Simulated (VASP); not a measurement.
# Na16PS7 (a cell with a defect) in VASP: notebook, part 2 of 2

VASP 6.6.1.

## 3. Electric field gradients, PBE

File INCAR:

```
ALGO = Fast
EDIFF = 1E-8
ENCUT = 520
GGA = PE
ISIF = 2
ISMEAR = -1
LASPH = True
LCHARG = False
LEFG = True
LREAL = Auto
LWAVE = False
NBANDS = 98
NELECT = 160.0
NELM = 100
PREC = Accurate
SIGMA = 0.01
```

File KPOINTS:

```
k-points
0
Gamma
  3 3 3
```

File POSCAR:

```
Na16PS7
1.0
    0.0000000000      6.5470000000      6.5470000000
    6.5470000000      0.0000000000      6.5470000000
    6.5470000000      6.5470000000      0.0000000000
Na P S
16 1 7
Direct
    0.1250000000      0.1250000000      0.1250000000
    0.1250000000      0.1250000000      0.6250000000
    0.1250000000      0.6250000000      0.1250000000
    0.1250000000      0.6250000000      0.6250000000
    0.6250000000      0.1250000000      0.1250000000
    0.6250000000      0.1250000000      0.6250000000
    0.6250000000      0.6250000000      0.1250000000
    0.6250000000      0.6250000000      0.6250000000
    0.3750000000      0.3750000000      0.3750000000
    0.3750000000      0.3750000000      0.8750000000
    0.3750000000      0.8750000000      0.3750000000
    0.3750000000      0.8750000000      0.8750000000
    0.8750000000      0.3750000000      0.3750000000
    0.8750000000      0.3750000000      0.8750000000
    0.8750000000      0.8750000000      0.3750000000
    0.8750000000      0.8750000000      0.8750000000
    0.0000000000      0.0000000000      0.0000000000
    0.0000000000      0.0000000000      0.5000000000
    0.0000000000      0.5000000000      0.0000000000
    0.0000000000      0.5000000000      0.5000000000
    0.5000000000      0.0000000000      0.0000000000
    0.5000000000      0.0000000000      0.5000000000
    0.5000000000      0.5000000000      0.0000000000
    0.5000000000      0.5000000000      0.5000000000
```

Potentials or basis: VASP PAW PBE potentials, release 64 (Na_pv, P, S).

On the command line:

```console
$ cat potpaw_PBE.64/Na_pv/POTCAR potpaw_PBE.64/P/POTCAR potpaw_PBE.64/S/POTCAR > POTCAR
$ mpirun -np 1 vasp_std > vasp.out
```

OUTCAR:

```text
EDIFF = 1E-8
   ENCUT = 520
   GGA = PE
   ISIF = 2
   ISMEAR = -1
   LASPH = True
   LREAL = Auto
   NELECT = 160.0
   NELM = 100
   PREC = Accurate

 ion  position               nearest neighbor table
   1  0.125  0.125  0.125-  17 2.83
   2  0.125  0.125  0.625-  17 2.83
   3  0.125  0.625  0.125-  17 2.83
   4  0.125  0.625  0.625-
   5  0.625  0.125  0.125-  17 2.83
   6  0.625  0.125  0.625-
   7  0.625  0.625  0.125-
   8  0.625  0.625  0.625-
   9  0.375  0.375  0.375-
  10  0.375  0.375  0.875-
  11  0.375  0.875  0.375-
  12  0.375  0.875  0.875-  17 2.83
  13  0.875  0.375  0.375-
  14  0.875  0.375  0.875-  17 2.83
  15  0.875  0.875  0.375-  17 2.83
  16  0.875  0.875  0.875-  17 2.83
[... 687 lines left out ...]
  24      -0.000    -0.000    -0.000    -0.001    -0.001    -0.001
---------------------------------------------------------------------

 Electric field gradients after diagonalization (V/A^2)
 (convention: |V_zz| > |V_xx| > |V_yy|)
----------------------------------------------------------------------
 ion       V_xx      V_yy      V_zz     asymmetry (V_yy - V_xx)/ V_zz
----------------------------------------------------------------------
   1       2.668     2.668    -5.335       0.000
   2       2.668     2.660    -5.327       0.001
   3       2.668     2.660    -5.327       0.001
   4      -0.460    -0.452     0.913       0.009
   5       2.668     2.660    -5.327       0.001
   6      -0.460    -0.452     0.913       0.009
[... 16 lines left out ...]
  23       9.854     9.526   -19.380       0.017
  24       0.001     0.001    -0.001       0.000
----------------------------------------------------------------------

           NMR quadrupolar parameters

 Cq : quadrupolar parameter    Cq=e*Q*V_zz/h
 eta: asymmetry parameters     (V_yy - V_xx)/ V_zz
 Q  : nuclear electric quadrupole moment in mb (millibarn)
----------------------------------------------------------------------
 ion       Cq(MHz)       eta       Q (mb)
----------------------------------------------------------------------
   1      -0.013       0.000       1.000
   2      -0.013       0.001       1.000
   3      -0.013       0.001       1.000
   4       0.002       0.009       1.000
   5      -0.013       0.001       1.000
   6       0.002       0.009       1.000
[... 16 lines left out ...]
  23      -0.047       0.017       1.000
  24      -0.000       0.000       1.000
----------------------------------------------------------------------
```

OSZICAR:

```text
N       E                     dE             d eps       ncg     rms          rms(c)
DAV:   1     0.176330962806E+04    0.17633E+04   -0.77575E+04   792   0.175E+03
DAV:   2     0.184946041385E+03   -0.15784E+04   -0.15293E+04   784   0.482E+02
DAV:   3    -0.624793198213E+02   -0.24743E+03   -0.23783E+03   904   0.189E+02
[... 15 lines left out ...]
RMM:  19    -0.764448845334E+02    0.26631E-06   -0.31039E-07   818   0.151E-03    0.425E-04
RMM:  20    -0.764448844835E+02    0.49815E-07   -0.52265E-08   810   0.790E-04    0.969E-04
RMM:  21    -0.764448845337E+02   -0.50170E-07   -0.14337E-08   637   0.356E-04    0.491E-04
RMM:  22    -0.764448845744E+02   -0.40731E-07   -0.14434E-08   592   0.267E-04    0.111E-04
RMM:  23    -0.764448845668E+02    0.76179E-08   -0.20948E-09   452   0.174E-04
   1 F= -.76444885E+02 E0= -.76444885E+02  d E =-.149915E-10
```

stdout:

```text
POSCAR found type information on POSCAR NaP S
 POSCAR found :  3 types and      24 ions
 scaLAPACK will be used
 LDA part: xc-table for (Slater+PW92), standard interpolation
 POSCAR, INCAR and KPOINTS ok, starting setup
 FFT: planning ... GRIDC
 FFT: planning ... GRID_SOFT
 FFT: planning ... GRID
 WAVECAR not read
 entering main loop
 the old and the new charge density differ
 old charge density:   159.00000 new  159.99999
    0.110E+01
ion   1

ion   2

ion   3

ion   4

ion   5

ion   6

ion   7

ion   8

ion   9

ion  10

ion  11

ion  12

ion  13

ion  14

ion  15

ion  16

ion  17

ion  18

ion  19

ion  20

ion  21

ion  22

ion  23

ion  24
```

It took 9.1 min on 1 thread of Intel Xeon Platinum 8559C (Emerald Rapids), shared host; peak memory 0.77 GiB.

What came out:

```
Free energy            : -76.4449 eV
Largest force          : 0.227 eV/Å
Band gap on the k mesh : 0.81 eV, direct
```

Forces on the atoms (eV/Å):
```
Na  -0.131 -0.131 -0.131
Na   0.131  0.131 -0.131
Na   0.131 -0.131  0.131
Na   0.034 -0.034 -0.034
Na  -0.131  0.131  0.131
Na  -0.034  0.034 -0.034
Na  -0.034 -0.034  0.034
Na   0.034  0.034  0.034
Na  -0.034 -0.034 -0.034
Na   0.034  0.034 -0.034
Na   0.034 -0.034  0.034
Na   0.131 -0.131 -0.131
Na  -0.034  0.034  0.034
Na  -0.131  0.131 -0.131
Na  -0.131 -0.131  0.131
Na   0.131  0.131  0.131
P    0.000  0.000  0.000
S    0.000  0.000  0.000
S    0.000  0.000  0.000
S    0.000  0.000  0.000
S    0.000  0.000  0.000
S    0.000  0.000  0.000
S    0.000  0.000  0.000
S    0.000  0.000  0.000
```

Levels at points of the mesh, in eV from the valence-band top:
```tsv
k point	band 77	band 78	band 79	band 80	band 81	band 82	band 83	band 84
(0.00, 0.00, 0.00)	-1.83	0.00	0.00	0.00	0.81	2.01	2.12	2.12
```

Electric field gradients, principal values (V/Å²):
```
 atom     Vxx     Vyy      Vzz
 1 Na   2.668   2.668   -5.335
 2 Na   2.660   2.668   -5.327
 3 Na   2.660   2.668   -5.327
 4 Na  -0.452  -0.460    0.913
 5 Na   2.660   2.668   -5.327
 6 Na  -0.452  -0.460    0.913
 7 Na  -0.452  -0.460    0.913
 8 Na  -0.452  -0.452    0.905
 9 Na  -0.452  -0.452    0.905
10 Na  -0.452  -0.460    0.913
11 Na  -0.452  -0.460    0.913
12 Na   2.660   2.668   -5.327
13 Na  -0.452  -0.460    0.913
14 Na   2.660   2.668   -5.327
15 Na   2.660   2.668   -5.327
16 Na   2.668   2.668   -5.335
 17 P   0.000   0.000   -0.001
 18 S   9.526   9.855  -19.381
 19 S   9.526   9.855  -19.381
 20 S   9.526   9.854  -19.380
 21 S   9.526   9.855  -19.381
 22 S   9.526   9.854  -19.380
 23 S   9.526   9.854  -19.380
 24 S  -0.001   0.001    0.001
```

Caveat: the cell carries a net charge on a neutralising background, which shifts energy and pressure; the cell is charged against a uniform background, so pressure and absolute levels hang on convention. PBE gaps usually lie below the measured ones, often by a third to a half.
